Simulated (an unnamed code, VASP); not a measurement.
## NiS in two plane-wave programs

One calculation is typed for both programs; each brings its own data sets and cutoff. How far apart do they land?

Program: the unnamed code. Level of theory: plane waves, with VASP 6.6.1 beside it; band structure at HSE06. Results are calculated unless marked as measured.

The database entry behind the starting cell differs from later determinations by our own check (about 0.4 % short), so it need not match the best structure at ambient conditions.

### Step 1. The starting structure

Symmetry: P6_3/mmc, No. 194, hexagonal system. Conventional cell: a = 3.425 Å, b = 3.425 Å, c = 5.340 Å, α = 90.00°, β = 90.00°, γ = 120.00°. Nearest to Ni lie 6 S at 2.39 Å and 2 Ni at 2.67 Å. Nearest to S lie 6 Ni at 2.39 Å. Farther neighbours and most contacts between anions are not listed.

### Step 2. VASP: band structure, HSE06

A single point gives forces, pressure and levels at one fixed geometry, so differences don't come from the geometry; what else differs is listed under the comparison.

Lines of VASP's logs that name or quote its potential files are left out.

The run reads the wave functions of an earlier VASP run, which isn't shown here.

Input file INCAR:

```
SYSTEM = NiS
PREC = Accurate
ENCUT = 400
EDIFF = 1E-06
NELM = 100
ISMEAR = 0
SIGMA = 0.02
LREAL = .FALSE.
ALGO = Normal
LHFCALC = .TRUE.
AEXX = 0.25
GGA = PE
HFSCREEN = 0.2
LASPH = .TRUE.
NBANDS = 24
ISPIN = 2
MAGMOM = 1 1 0 0
LMAXMIX = 4
PRECFOCK = Fast
LORBIT = 11
LWAVE = .FALSE.
LCHARG = .FALSE.
KPAR = 8
```

Input file POSCAR:

```
NiS
1.0
    3.4250000000      0.0000000000      0.0000000000
   -1.7125000000      2.9661370080      0.0000000000
    0.0000000000      0.0000000000      5.3400000000
Ni S
2 2
Direct
    0.0000000000      0.0000000000      0.0000000000
    0.0000000000      0.0000000000      0.5000000000
    0.3333333333      0.6666666667      0.2500000000
    0.6666666667      0.3333333333      0.7500000000
```

Input file KPOINTS:

```
Automatic mesh
0
Gamma
5 5 3
0 0 0
```

Input file KPOINTS_OPT:

```
Line mode
6
Line-mode
Reciprocal
  0.00000000   0.00000000   0.00000000 GAMMA
  0.50000000   0.00000000   0.00000000 M

  0.50000000   0.00000000   0.00000000 M
  0.33333333   0.33333333   0.00000000 K

  0.33333333   0.33333333   0.00000000 K
  0.00000000   0.00000000   0.00000000 GAMMA

  0.00000000   0.00000000   0.00000000 GAMMA
  0.00000000   0.00000000   0.50000000 A

  0.00000000   0.00000000   0.50000000 A
  0.50000000   0.00000000   0.50000000 L

  0.50000000   0.00000000   0.50000000 L
  0.33333333   0.33333333   0.50000000 H

  0.33333333   0.33333333   0.50000000 H
  0.00000000   0.00000000   0.50000000 A

  0.50000000   0.00000000   0.50000000 L
  0.50000000   0.00000000   0.00000000 M

  0.33333333   0.33333333   0.00000000 K
  0.33333333   0.33333333   0.50000000 H
```

PAW data sets: Ni and S (PBE family, release 64).

Run with:

```bash
> mpirun -np 8 vasp_std
```

Numbers of over 12 decimals in the logs are rounded to 6 here.

The program printed:

```text
[banner, memory and clock lines left out]
running    8 mpi-ranks, on    1 nodes
 distrk:  each k-point on    1 cores,    8 groups
 distr:  one band on    1 cores,    1 groups

 POSCAR found type information on POSCAR NiS
 POSCAR found :  2 types and       4 ions
|                                                                             |
|           W    W    AA    RRRRR   N    N  II  N    N   GGGG   !!!           |
|           W    W   A  A   R    R  NN   N  II  NN   N  G    G  !!!           |
|           W    W  A    A  R    R  N N  N  II  N N  N  G       !!!           |
|           W WW W  AAAAAA  RRRRR   N  N N  II  N  N N  G  GGG   !            |
|           WW  WW  A    A  R   R   N   NN  II  N   NN  G    G                |
|           W    W  A    A  R    R  N    N  II  N    N   GGGG   !!!           |
|                                                                             |
|     For optimal performance we recommend to set                             |
|       NCORE = 2 up to number-of-cores-per-socket                            |
|     NCORE specifies how many cores store one orbital (NPAR=cpu/NCORE).      |
|     This setting can greatly improve the performance of VASP for DFT.       |
|     The default, NCORE=1 might be grossly inefficient on modern             |
|     multi-core architectures or massively parallel machines. Do your        |
|     Unfortunately you need to use the default for GW and RPA                |
|     calculations (for HF NCORE is supported but not extensively tested      |
|     yet).                                                                   |
|                                                                             |

 LDA part: xc-table for (Slater+PW92), standard interpolation
 found WAVECAR, reading the header
 POSCAR, INCAR and KPOINTS ok, starting setup
 FFT: planning ... GRIDC
 FFT: planning ... GRID_SOFT
 FFT: planning ... GRID
 reading WAVECAR
 the WAVECAR file was read successfully
 initial charge from wavefunction
 entering main loop
       N       E                     dE             d eps       ncg     rms          rms(c)
DAV:   1    -0.243329251336E+02   -0.24333E+02   -0.62743E-01  1272   0.268E+01    0.358E+00
DAV:   2    -0.242873403402E+02    0.45585E-01   -0.13916E+00  1104   0.278E+01    0.316E+00
DAV:   3    -0.242676472514E+02    0.19693E-01   -0.69252E-01  1088   0.192E+01    0.193E+00
DAV:   4    -0.243553782227E+02   -0.87731E-01   -0.14937E-01  1168   0.761E+00    0.182E+00
DAV:   5    -0.245188161943E+02   -0.16344E+00   -0.80500E-02  1280   0.653E+00    0.351E+00
DAV:   6    -0.249346015990E+02   -0.41579E+00   -0.26826E-01  1240   0.123E+01    0.423E+00
DAV:   7    -0.253792562024E+02   -0.44465E+00   -0.46635E-01  1312   0.150E+01    0.532E+00
DAV:   8    -0.256039671913E+02   -0.22471E+00   -0.53070E-01  1368   0.162E+01    0.537E+00
DAV:   9    -0.256597963381E+02   -0.55829E-01   -0.34444E-01  1448   0.841E+00    0.416E+00
DAV:  10    -0.256601550487E+02   -0.35871E-03   -0.58619E-02  1176   0.181E+00    0.264E+00
DAV:  11    -0.256576903713E+02    0.24647E-02   -0.54978E-03  1168   0.880E-01    0.152E+00
DAV:  12    -0.256566585796E+02    0.10318E-02   -0.34742E-04  1512   0.236E-01    0.892E-01
DAV:  13    -0.256562808725E+02    0.37771E-03   -0.21752E-04  1272   0.148E-01    0.512E-01
DAV:  14    -0.256561547249E+02    0.12615E-03   -0.82423E-05  1280   0.125E-01    0.286E-01
DAV:  15    -0.256561099586E+02    0.44766E-04   -0.21440E-05  1336   0.446E-02    0.165E-01
DAV:  16    -0.256560947620E+02    0.15197E-04   -0.67431E-06  1168   0.281E-02    0.946E-02
DAV:  17    -0.256560896265E+02    0.51355E-05   -0.22850E-06   824   0.173E-02    0.540E-02
DAV:  18    -0.256560880363E+02    0.15902E-05   -0.94196E-07   640   0.103E-02    0.317E-02
DAV:  19    -0.256560875899E+02    0.44645E-06   -0.42124E-07   608   0.664E-03
   1 F= -.25656088E+02 E0= -.25656088E+02  d E =-.297414E-26  mag=    -4.0000
 Start KPOINTS_OPT (optional k-point list driver)
k-point batch [1-10\54]
       N       E                     dE             ncg
DAV:   1     0.318584987798E+04   -0.37848E+04      960
DAV:   2     0.911894178013E+03   -0.22740E+04     1008
DAV:   3     0.727464221196E+03   -0.18443E+03     1176
DAV:   4     0.720472136766E+03   -0.69921E+01     1208
DAV:   5     0.720298691787E+03   -0.17344E+00     1288
DAV:   6     0.720291879490E+03   -0.68123E-02     1368
DAV:   7     0.720291701029E+03   -0.17846E-03     1248
DAV:   8     0.720291693929E+03   -0.70999E-05      864
DAV:   9     0.720291693649E+03   -0.28066E-06      840
[...]
k-point batch [51-54\54]
       N       E                     dE             ncg
DAV:   1     0.754188847327E+04   -0.32772E+04      392
DAV:   2     0.664719927255E+04   -0.89469E+03      392
DAV:   3     0.657911205949E+04   -0.68087E+02      472
DAV:   4     0.657672352832E+04   -0.23885E+01      512
DAV:   5     0.657666565746E+04   -0.57871E-01      512
DAV:   6     0.657666319298E+04   -0.24645E-02      568
DAV:   7     0.657666308716E+04   -0.10582E-03      512
DAV:   8     0.657666308345E+04   -0.37128E-05      368
DAV:   9     0.657666308334E+04   -0.10844E-06      328
```

Parts of OUTCAR (step 2):

```text
ion  position               nearest neighbor table
   1  0.000  0.000  0.000-   3 2.39   4 2.39   4 2.39   3 2.39   4 2.39   3 2.39   2 2.67   2 2.67

  LATTYP: Found a hexagonal cell.
 ALAT       =     3.4250000000
 C/A-ratio  =     1.5591240876

 Subroutine GETGRP returns: Found 24 space group operations
 (whereof 12 operations were pure point group operations)

The static configuration has the point symmetry D_3d.
 The point group associated with its full space group is D_6h.

 Found     10 irreducible k-points:

   k-points           NKPTS =     10   k-points in BZ     NKDIM =     75   number of bands    NBANDS=     24

   dimension x,y,z NGX =    24 NGY =   24 NGZ =   36
   dimension x,y,z NGXF=    48 NGYF=   48 NGZF=   72

   ENCUT  =  400.0 eV  29.40 Ry    5.42 a.u.   5.59  5.59  8.71*2*pi/ulx,y,z

   NELECT =      32.0000    total number of electrons

 k-points in reciprocal lattice and weights: Automatic mesh
   0.00000000  0.00000000  0.00000000       0.013
   0.20000000  0.00000000  0.00000000       0.080
   0.40000000  0.00000000  0.00000000       0.080
   0.20000000  0.20000000  0.00000000       0.080
   0.40000000  0.20000000  0.00000000       0.080
   0.00000000  0.00000000  0.33333333       0.027
   0.20000000  0.00000000  0.33333333       0.160
   0.40000000  0.00000000  0.33333333       0.160
   0.20000000  0.20000000  0.33333333       0.160
   0.40000000  0.20000000  0.33333333       0.160

  exchange ACFDT corr.  =         0.00000000  see jH, gK, PRB 81, 115126

 average (electrostatic) potential at core
       1 -77.7011       2 -77.7011       3 -79.3973       4 -79.3973

 E-fermi :   8.3615

 spin component 1
 k-point     1 :       0.0000    0.0000    0.0000
  band No.  band energies     occupation
    ...
     10       4.4624      1.00000
     11       5.6288      1.00000
     12       7.1982      1.00000
     13       7.1982      1.00000
     14       7.9837      1.00000
     15       8.6358      0.00000
     16       8.6358      0.00000
     17      11.9758      0.00000
     18      11.9758      0.00000
     19      12.9646      0.00000
    ...

 k-point     2 :       0.2000    0.0000    0.0000
  band No.  band energies     occupation
    ...
     10       4.1489      1.00000
     11       5.4029      1.00000
     12       5.5306      1.00000
     13       6.4557      1.00000
     14       6.6163      1.00000
     15       8.7232      0.00000
     16      10.4419      0.00000
     17      10.7304      0.00000
     18      12.0031      0.00000
     19      14.2979      0.00000
    ...

 k-point     3 :       0.4000    0.0000    0.0000
  band No.  band energies     occupation
    ...
     10       4.3295      1.00000
     11       4.5771      1.00000
     12       4.8894      1.00000
     13       5.4070      1.00000
     14       5.6054      1.00000
     15       8.9136      0.00000
     16      10.2388      0.00000
     17      10.6942      0.00000
     18      12.2621      0.00000
     19      13.7547      0.00000
    ...

 k-point     4 :       0.2000    0.2000    0.0000
  band No.  band energies     occupation
    ...
     10       4.3183      1.00000
     11       4.5522      1.00000
     12       5.2882      1.00000
     13       5.6550      1.00000
     14       5.7491      1.00000
     15       8.8977      0.00000
     16      10.7275      0.00000
     17      10.9324      0.00000
     18      10.9836      0.00000
     19      13.5776      0.00000
    ...

 k-point     5 :       0.4000    0.2000    0.0000
  band No.  band energies     occupation
    ...
     10       4.5653      1.00000
     11       4.6539      1.00000
     12       4.8467      1.00000
     13       5.0084      1.00000
     14       5.3234      1.00000
     15       9.1852      0.00000
     16      10.2382      0.00000
     17      10.3354      0.00000
     18      10.7622      0.00000
     19      12.4301      0.00000
    ...

 k-point     6 :       0.0000    0.0000    0.3333
  band No.  band energies     occupation
    ...
     10       4.8249      1.00000
     11       5.3159      1.00000
     12       5.9329      1.00000
     13       5.9329      1.00000
     14       6.2190      1.00000
     15      10.1436      0.00000
     16      10.1436      0.00000
     17      11.5689      0.00000
     18      11.5689      0.00000
     19      13.8032      0.00000
    ...

  energy-cutoff  :      400.00
  volume of cell :       54.25
      direct lattice vectors                 reciprocal lattice vectors
     3.425000000  0.000000000  0.000000000     0.291970803  0.168569422  0.000000000
    -1.712500000  2.966137008  0.000000000     0.000000000  0.337138843  0.000000000
     0.000000000  0.000000000  5.340000000     0.000000000  0.000000000  0.187265918

 POSITION                                       TOTAL-FORCE (eV/Angst)
 -----------------------------------------------------------------------------------
      0.00000      0.00000      0.00000        -0.000000      0.000000     -0.000000
      0.00000      0.00000      2.67000         0.000000      0.000000     -0.000000
     -0.00000      1.97742      1.33500        -0.000000      0.000000      0.000000
      1.71250      0.98871      4.00500         0.000000      0.000000     -0.000000
 -----------------------------------------------------------------------------------
    total drift:                               -0.000000     -0.000000     -0.000004

  FREE ENERGIE OF THE ION-ELECTRON SYSTEM (eV)
  ---------------------------------------------------
  free  energy   TOTEN  =       -25.6560875899 eV

  energy  without entropy=      -25.6560875899  energy(sigma->0) =      -25.65608759

 total charge
# of ion       s       p       d       tot
------------------------------------------
    1        0.384   0.483   8.190   9.058
    2        0.384   0.483   8.190   9.058
    3        1.313   2.496   0.000   3.809
    4        1.313   2.496   0.000   3.809
--------------------------------------------------
tot          3.395   5.958  16.380  25.733

 magnetization (x)
# of ion       s       p       d       tot
------------------------------------------
    1       -0.008  -0.017  -1.540  -1.565
    2       -0.008  -0.017  -1.540  -1.565
    3       -0.045  -0.255   0.000  -0.300
    4       -0.045  -0.255   0.000  -0.300
--------------------------------------------------
tot         -0.106  -0.544  -3.079  -3.729

[... 6 further parts left out ...]
```

Direct gaps are counted within one spin. The valence top and the conduction bottom belong to opposite spins.

[end of part 1 of 2]

[Lines on the potential files, build, host, timing and source positions are cut from VASP's logs without a mark.]

[Logs are printed without paths, hosts, clocks, repeated set-up lines and the standing remarks that a program may print on its own settings, such as how far it seeks lower states.]

[Hosts, paths, dates, database ids (printed as entryN), source tags and the programs' standing remarks are cut or masked in the printed files.]
